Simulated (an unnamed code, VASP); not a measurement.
# NbB2 in two plane-wave programs, part 2 of 2

One calculation is typed for both programs; each brings its own data sets. How far apart do they land? The structure shown comes from an earlier run, which isn't shown and may have moved the atoms alone.

VASP 6.6.1 and the unnamed code.

So far: The structure; the unnamed code: elastic constants, PBEsol.

### Step 3. VASP: elastic constants, PBEsol

Level of this step: PBEsol; plane waves and PAW (Nb_sv, B) (VASP).

The same cell, functional, mesh and smearing now go to VASP, with its own data sets.

Lines of VASP's logs that name or quote its potential files are left out.

Contents of INCAR:

```
SYSTEM = NbB2
PREC = Accurate
ENCUT = 500
EDIFF = 1E-08
NELM = 120
ISMEAR = -1
SIGMA = 0.15
LREAL = .FALSE.
ALGO = Normal
GGA = PS
NBANDS = 15
LASPH = .TRUE.
LORBIT = 11
LWAVE = .FALSE.
LCHARG = .FALSE.
ISIF = 3
IBRION = 6
NFREE = 2
POTIM = 0.015
NSW = 1
GGA_COMPAT = .FALSE.
KPAR = 2
```

Contents of POSCAR:

```
NbB2
1.0
    3.0970000000      0.0000000000      0.0000000000
   -1.5485000000      2.6820806755      0.0000000000
    0.0000000000      0.0000000000      3.3150000000
Nb B
1 2
Direct
    0.0000000000      0.0000000000      0.0000000000
    0.3333333333      0.6666666667      0.5000000000
    0.6666666667      0.3333333333      0.5000000000
```

Contents of KPOINTS:

```
Automatic mesh
0
Gamma
21 21 16
0 0 0
```

The projector-augmented-wave data sets are Nb_sv and B (PBE family, release 64).

On the command line:

```
mpirun -np 2 vasp_std
```

Numbers of over 12 decimals in the logs are rounded to 6 here.

Output:

```text
[banner, memory and clock lines left out]
running    2 mpi-ranks, on    1 nodes
 distrk:  each k-point on    1 cores,    2 groups
 distr:  one band on    1 cores,    1 groups

 POSCAR found type information on POSCAR NbB
 POSCAR found :  2 types and       3 ions
|                                                                             |
|               ----> ADVICE to this user running VASP <----                  |
|                                                                             |
|     You enforced a specific xc type in the INCAR file but a different       |
|     [... a line on the potential file left out ...]
|     I HOPE YOU KNOW WHAT YOU ARE DOING!                                     |
|                                                                             |

 LDA part: xc-table for (Slater+PW92), standard interpolation
 POSCAR, INCAR and KPOINTS ok, starting setup
 FFT: planning ... GRIDC
 FFT: planning ... GRID_SOFT
 FFT: planning ... GRID
 WAVECAR not read
 entering main loop
       N       E                     dE             d eps       ncg     rms          rms(c)
DAV:   1     0.134573685425E+03    0.13457E+03   -0.98206E+03 12992   0.121E+03
DAV:   2    -0.242544612880E+02   -0.15883E+03   -0.15424E+03 15683   0.410E+02
DAV:   3    -0.304502761002E+02   -0.61958E+01   -0.60390E+01 20926   0.686E+01
DAV:   4    -0.306807899827E+02   -0.23051E+00   -0.23005E+00 16985   0.123E+01
DAV:   5    -0.306876355909E+02   -0.68456E-02   -0.68435E-02 21231   0.185E+00    0.119E+01
DAV:   6    -0.274225520084E+02    0.32651E+01   -0.13004E+01 21408   0.278E+01    0.295E+00
DAV:   7    -0.274419477436E+02   -0.19396E-01   -0.45235E-01 15483   0.600E+00    0.194E+00
DAV:   8    -0.274402224464E+02    0.17253E-02   -0.60801E-02 23895   0.210E+00    0.313E-01
DAV:   9    -0.274398339218E+02    0.38852E-03   -0.55020E-03 19338   0.693E-01    0.115E-01
DAV:  10    -0.274397136782E+02    0.12024E-03   -0.72053E-04 17693   0.266E-01    0.251E-02
DAV:  11    -0.274397130666E+02    0.61161E-06   -0.39781E-05 18487   0.759E-02    0.141E-02
DAV:  12    -0.274397118827E+02    0.11839E-05   -0.36338E-06 20537   0.155E-02    0.239E-03
DAV:  13    -0.274397119992E+02   -0.11653E-06   -0.38592E-07 16995   0.656E-03    0.127E-03
DAV:  14    -0.274397119802E+02    0.19014E-07   -0.32852E-08 15708   0.182E-03    0.257E-04
DAV:  15    -0.274397119583E+02    0.21970E-07   -0.69336E-09 10344   0.928E-04    0.778E-05
DAV:  16    -0.274397119643E+02   -0.60543E-08   -0.17234E-09  8573   0.619E-04
   1 F= -.27439712E+02 E0= -.27402915E+02  d E =-.735936E-01
[... from here on, the cycles between the ionic steps are left out ...]
   2 F= -.27423731E+02 E0= -.27386667E+02  d E =-.741267E-01
  12 F= -.27435253E+02 E0= -.27398472E+02  d E =-.735613E-01
  13 F= -.27435253E+02 E0= -.27398472E+02  d E =-.735613E-01
  14 F= -.27438417E+02 E0= -.27401600E+02  d E =-.736335E-01
  15 F= -.27438417E+02 E0= -.27401600E+02  d E =-.736335E-01
  16 F= -.27438062E+02 E0= -.27401271E+02  d E =-.735813E-01
  17 F= -.27438062E+02 E0= -.27401271E+02  d E =-.735813E-01
  18 F= -.27437927E+02 E0= -.27401123E+02  d E =-.736089E-01
  19 F= -.27437927E+02 E0= -.27401123E+02  d E =-.736089E-01
  20 F= -.27438628E+02 E0= -.27401834E+02  d E =-.735877E-01
 Finite differences progress:
  Degree of freedom:  10/ 10
  Displacement:        1/  2
  Total:              19/ 20
 bond charge predicted
       N       E                     dE             d eps       ncg     rms          rms(c)
DAV:   1    -0.274399155482E+02   -0.12878E-02   -0.64399E-01 20772   0.473E+00    0.173E-01
DAV:   2    -0.274389169806E+02    0.99857E-03   -0.66841E-03 29457   0.716E-01    0.833E-02
DAV:   3    -0.274386281301E+02    0.28885E-03   -0.93962E-04 26670   0.213E-01    0.185E-02
DAV:   4    -0.274386275958E+02    0.53428E-06   -0.79311E-05 27710   0.954E-02    0.636E-03
DAV:   5    -0.274386277484E+02   -0.15261E-06   -0.26966E-06 27931   0.146E-02    0.260E-03
DAV:   6    -0.274386277638E+02   -0.15376E-07   -0.23273E-07 30406   0.466E-03    0.537E-04
DAV:   7    -0.274386277620E+02    0.17515E-08   -0.70532E-09 21655   0.845E-04
  21 F= -.27438628E+02 E0= -.27401834E+02  d E =-.735877E-01
 Finite differences progress:
  Degree of freedom:  10/ 10
  Displacement:        2/  2
  Total:              20/ 20
```

From OUTCAR (step 3):

```text
ion  position               nearest neighbor table
   1  0.000  0.000  0.000-   2 2.44   3 2.44   2 2.44   3 2.44   2 2.44   2 2.44   3 2.44   3 2.44
                             3 2.44   3 2.44   2 2.44   2 2.44
   2  0.333  0.667  0.500-   3 1.79   3 1.79   3 1.79   1 2.44   1 2.44   1 2.44   1 2.44   1 2.44
                             1 2.44
   3  0.667  0.333  0.500-   2 1.79   2 1.79   2 1.79   1 2.44   1 2.44   1 2.44   1 2.44   1 2.44
                             1 2.44

  LATTYP: Found a hexagonal cell.
 ALAT       =     3.0970000000
 C/A-ratio  =     1.0703907007

 Subroutine GETGRP returns: Found 24 space group operations
 (whereof 24 operations were pure point group operations)

The static configuration has the point symmetry D_6h.

 Found    432 irreducible k-points:

   k-points           NKPTS =    432   k-points in BZ     NKDIM =    432   number of bands    NBANDS=     15

   dimension x,y,z NGX =    24 NGY =   24 NGZ =   24
   dimension x,y,z NGXF=    48 NGYF=   48 NGZF=   48

   ENCUT  =  500.0 eV  36.75 Ry    6.06 a.u.   5.65  5.65  6.04*2*pi/ulx,y,z

   NELECT =      19.0000    total number of electrons

 k-points in reciprocal lattice and weights: Automatic mesh
   0.00000000  0.00000000  0.00000000       0.000
   0.04761905 -0.00000000  0.00000000       0.001
   0.09523810 -0.00000000  0.00000000       0.001
   0.14285714 -0.00000000  0.00000000       0.001
   0.19047619 -0.00000000  0.00000000       0.001
   0.23809524 -0.00000000  0.00000000       0.001
   0.28571429 -0.00000000  0.00000000       0.001
   0.33333333 -0.00000000  0.00000000       0.001
   0.38095238 -0.00000000  0.00000000       0.001
[...]
14      16.8006      0.00000
    ...

 k-point     2 :       0.0476   -0.0000    0.0000
  band No.  band energies     occupation
    ...
      5      -1.7462      2.00000
      6       8.0669      2.00000
      7       8.2045      2.00000
      8       8.2199      2.00000
      9       9.2673      2.00000
     10      13.7425      0.00053
     11      13.8868      0.00020
     12      15.2915      0.00000
     13      15.3616      0.00000
     14      17.0829      0.00000
    ...

 k-point     3 :       0.0952   -0.0000    0.0000
  band No.  band energies     occupation
    ...
      5      -1.6066      2.00000
      6       7.7264      2.00000
      7       8.2433      2.00000
      8       8.3236      2.00000
      9       9.0484      2.00000
     10      13.6739      0.00084
     11      14.2056      0.00002
     12      14.6569      0.00000
     13      14.9113      0.00000
     14      17.5843      0.00000
    ...

 k-point     4 :       0.1429   -0.0000    0.0000
  band No.  band energies     occupation
    ...
      5      -1.3795      2.00000
      6       7.2323      2.00000
      7       8.2942      2.00000
      8       8.4635      2.00000
      9       8.7561      2.00000
     10      13.5690      0.00170
     11      14.0504      0.00007
     12      14.5523      0.00000
     13      14.6278      0.00000
     14      17.9836      0.00000
    ...

  Total       -0.3043467     -0.3043467     -0.6189405      0.0000000      0.0000000      0.0000000
  in kB      -17.7085341    -17.7085341    -36.0132984      0.0000000      0.0000000      0.0000000
  external PRESSURE =     -23.8101222 kB  Pullay stress =       0.0000000 kB

  energy-cutoff  :      500.00
  volume of cell :       27.54
      direct lattice vectors                 reciprocal lattice vectors
     3.097000000  0.000000000  0.000000000     0.322893122  0.186422431  0.000000000
    -1.548500000  2.682080675  0.000000000     0.000000000  0.372844862  0.000000000
     0.000000000  0.000000000  3.315000000     0.000000000  0.000000000  0.301659125

 POSITION                                       TOTAL-FORCE (eV/Angst)
 -----------------------------------------------------------------------------------
      0.00000      0.00000      0.00000        -0.000000      0.000000     -0.109950
     -0.00000      1.78805      1.64250        -0.000000     -0.000000      0.144560
      1.54850      0.89403      1.65750         0.000000      0.000000     -0.034610
 -----------------------------------------------------------------------------------
    total drift:                                0.000000      0.000000      0.000014

  FREE ENERGIE OF THE ION-ELECTRON SYSTEM (eV)
  ---------------------------------------------------
  free  energy   TOTEN  =       -27.4386277620 eV

  energy  without entropy=      -27.3650400478  energy(sigma->0) =      -27.40183390

  SYMMETRIZED ELASTIC MODULI (kBar)
 Direction    XX          YY          ZZ          XY          YZ          ZX
 --------------------------------------------------------------------------------
 XX        6095.9140   1144.7399   1900.9717      0.0000      0.0000      0.0000
 YY        1144.7399   6095.9140   1900.9717      0.0000      0.0000      0.0000
 ZZ        1900.9717   1900.9717   4413.3530      0.0000      0.0000     -0.0000
 XY           0.0000      0.0000      0.0000   2475.5871      0.0000      0.0000
 YZ           0.0000      0.0000     -0.0000      0.0000   2294.4221      0.0000
 ZX           0.0000     -0.0000     -0.0000      0.0000      0.0000   2294.4221
 --------------------------------------------------------------------------------

 Eigenvectors and eigenvalues of the dynamical matrix
 ----------------------------------------------------

   1 f  =   24.232320 THz   152.256158 2PiTHz  808.303195 cm-1   100.216779 meV
             X         Y         Z           dx          dy          dz
      0.000000  0.000000  0.000000    -0.000000    0.000000    0.000000
     -0.000000  1.788054  1.657500    -0.707107   -0.000003    0.000000
      1.548500  0.894027  1.657500     0.707107    0.000003    0.000000

   2 f  =   24.232320 THz   152.256158 2PiTHz  808.303195 cm-1   100.216779 meV
             X         Y         Z           dx          dy          dz
      0.000000  0.000000  0.000000    -0.000000    0.000000   -0.000000
     -0.000000  1.788054  1.657500     0.000003   -0.707107   -0.000000
      1.548500  0.894027  1.657500    -0.000003    0.707107    0.000000

   3 f  =   16.432322 THz   103.247321 2PiTHz  548.123247 cm-1    67.958591 meV
             X         Y         Z           dx          dy          dz
      0.000000  0.000000  0.000000     0.000000   -0.000000    0.000000
     -0.000000  1.788054  1.657500    -0.000000    0.000000   -0.707107
      1.548500  0.894027  1.657500    -0.000000    0.000000    0.707107

   4 f  =   14.293634 THz    89.809552 2PiTHz  476.784314 cm-1    59.113694 meV
             X         Y         Z           dx          dy          dz
      0.000000  0.000000  0.000000     0.000000   -0.000000    0.434517
     -0.000000  1.788054  1.657500    -0.000000    0.000000   -0.636865
      1.548500  0.894027  1.657500    -0.000000    0.000000   -0.636865

   5 f  =   12.661858 THz    79.556798 2PiTHz  422.354108 cm-1    52.365212 meV
             X         Y         Z           dx          dy          dz
      0.000000  0.000000  0.000000     0.434535    0.000000    0.000000
     -0.000000  1.788054  1.657500    -0.636859   -0.000001    0.000000
      1.548500  0.894027  1.657500    -0.636859   -0.000001    0.000000

   6 f  =   12.661858 THz    79.556798 2PiTHz  422.354108 cm-1    52.365212 meV
             X         Y         Z           dx          dy          dz
      0.000000  0.000000  0.000000     0.000000   -0.434535    0.000000
     -0.000000  1.788054  1.657500    -0.000001    0.636859    0.000000
      1.548500  0.894027  1.657500    -0.000001    0.636859    0.000000

   7 f/i=    0.000354 THz     0.002225 2PiTHz    0.011810 cm-1     0.001464 meV
             X         Y         Z           dx          dy          dz
      0.000000  0.000000  0.000000     0.000000   -0.000000   -0.900664
     -0.000000  1.788054  1.657500     0.000000   -0.000000   -0.307250
      1.548500  0.894027  1.657500     0.000000   -0.000000   -0.307250

   8 f/i=    0.000566 THz     0.003555 2PiTHz    0.018875 cm-1     0.002340 meV
             X         Y         Z           dx          dy          dz
      0.000000  0.000000  0.000000    -0.884445    0.170109   -0.000000
     -0.000000  1.788054  1.657500    -0.301732    0.058033   -0.000000
      1.548500  0.894027  1.657500    -0.301732    0.058033   -0.000000

   9 f/i=    0.000566 THz     0.003555 2PiTHz    0.018875 cm-1     0.002340 meV
             X         Y         Z           dx          dy          dz
      0.000000  0.000000  0.000000    -0.170109   -0.884445    0.000000
     -0.000000  1.788054  1.657500    -0.058033   -0.301732    0.000000
      1.548500  0.894027  1.657500    -0.058033   -0.301732    0.000000

 ELASTIC MODULI CONTR FROM IONIC RELAXATION (kBar)
 Direction    XX          YY          ZZ          XY          YZ          ZX
 --------------------------------------------------------------------------------
 XX          -0.1940      0.1940      0.0000     -0.0000      0.0000      0.0000
 YY           0.1940     -0.1940     -0.0000      0.0000      0.0000      0.0000
 ZZ           0.0000     -0.0000     -0.0000      0.0000      0.0000      0.0000
 XY          -0.0000      0.0000      0.0000     -0.1940      0.0000      0.0000
 YZ           0.0000      0.0000      0.0000      0.0000      0.0000      0.0000
 ZX           0.0000      0.0000      0.0000      0.0000      0.0000      0.0000
 --------------------------------------------------------------------------------

 TOTAL ELASTIC MODULI (kBar)
 Direction    XX          YY          ZZ          XY          YZ          ZX
 --------------------------------------------------------------------------------
 XX        6095.7200   1144.9339   1900.9717     -0.0000      0.0000      0.0000
 YY        1144.9339   6095.7200   1900.9717      0.0000      0.0000      0.0000
 ZZ        1900.9717   1900.9717   4413.3530      0.0000      0.0000     -0.0000
 XY          -0.0000      0.0000      0.0000   2475.3931      0.0000      0.0000
 YZ           0.0000      0.0000     -0.0000      0.0000   2294.4221      0.0000
 ZX           0.0000     -0.0000     -0.0000      0.0000      0.0000   2294.4221
 --------------------------------------------------------------------------------

 total charge
# of ion       s       p       d       tot
------------------------------------------
    1        2.152   6.054   2.569  10.775
    2        0.664   1.297   0.000   1.960
    3        0.664   1.297   0.000   1.960
--------------------------------------------------
tot          3.479   8.648   2.569  14.696

[... 2 further parts left out ...]
```

CONTCAR:

```
NbB2
   1.00000000000000
     3.0970000000000000    0.0000000000000000    0.0000000000000000
    -1.5485000000000000    2.6820806755000000    0.0000000000000000
     0.0000000000000000    0.0000000000000000    3.3149999999999999
  Nb              B
     1     2
Direct
     0.0000000000000000    0.0000000000000000    0.0000000000000000
     0.3333333332999971    0.6666666667000030    0.4954751131221720
     0.6666666667000030    0.3333333332999970    0.5000000000000000
```

The last energy, forces, stress and levels in OUTCAR belong to the last displaced cell, not to the cell of POSCAR.

Levels, forces or a CONTCAR printed for this step are those of its last displaced cell, not of the structure at rest.

### Step 4. Differences

Known differences besides the potentials themselves: the cutoff is 420 eV in the unnamed code and 500 eV in VASP; the unnamed code makes its cores anew for this functional, VASP keeps those of its PBE data sets; VASP takes each elastic constant from one size of strain, the unnamed code from those that its log lists. Total energies have different zeros and are not compared.

The two programs side by side:

```
 quantity  unnamed  VASP  difference
C11 (GPa)   606.3  609.6     -0.54 %
C22 (GPa)   606.3  609.6     -0.54 %
C33 (GPa)   438.0  441.3     -0.76 %
C12 (GPa)   112.7  114.5     -1.53 %
C13 (GPa)   188.7  190.1     -0.75 %
C23 (GPa)   188.7  190.1     -0.75 %
C44 (GPa)   229.0  229.4     -0.19 %
C55 (GPa)   229.0  229.4     -0.19 %
C66 (GPa)   246.8  247.5     -0.31 %
```

### Step 5. Results

* difference in C12 (elastic constants, PBEsol): -1.5 %

In words: The difference in C12 is -1.5 % (elastic constants, PBEsol), within the 5 % picked in this series as the mark of a large difference. Such differences can come from data sets, numerical settings and the points named under the comparisons, not from the functional's error against experiment.

[Lines on the potential files, build, host, timing and source positions are cut from VASP's logs without a mark.]

[Logs are printed without paths, hosts, clocks, repeated set-up lines and the standing remarks that a program may print on its own settings, such as how far it seeks lower states.]

[Hosts, paths, dates, database ids (printed as entryN), source tags and the programs' standing remarks are cut or masked in the printed files.]

[VASP runs that did not converge can be left out without a line of their own.]
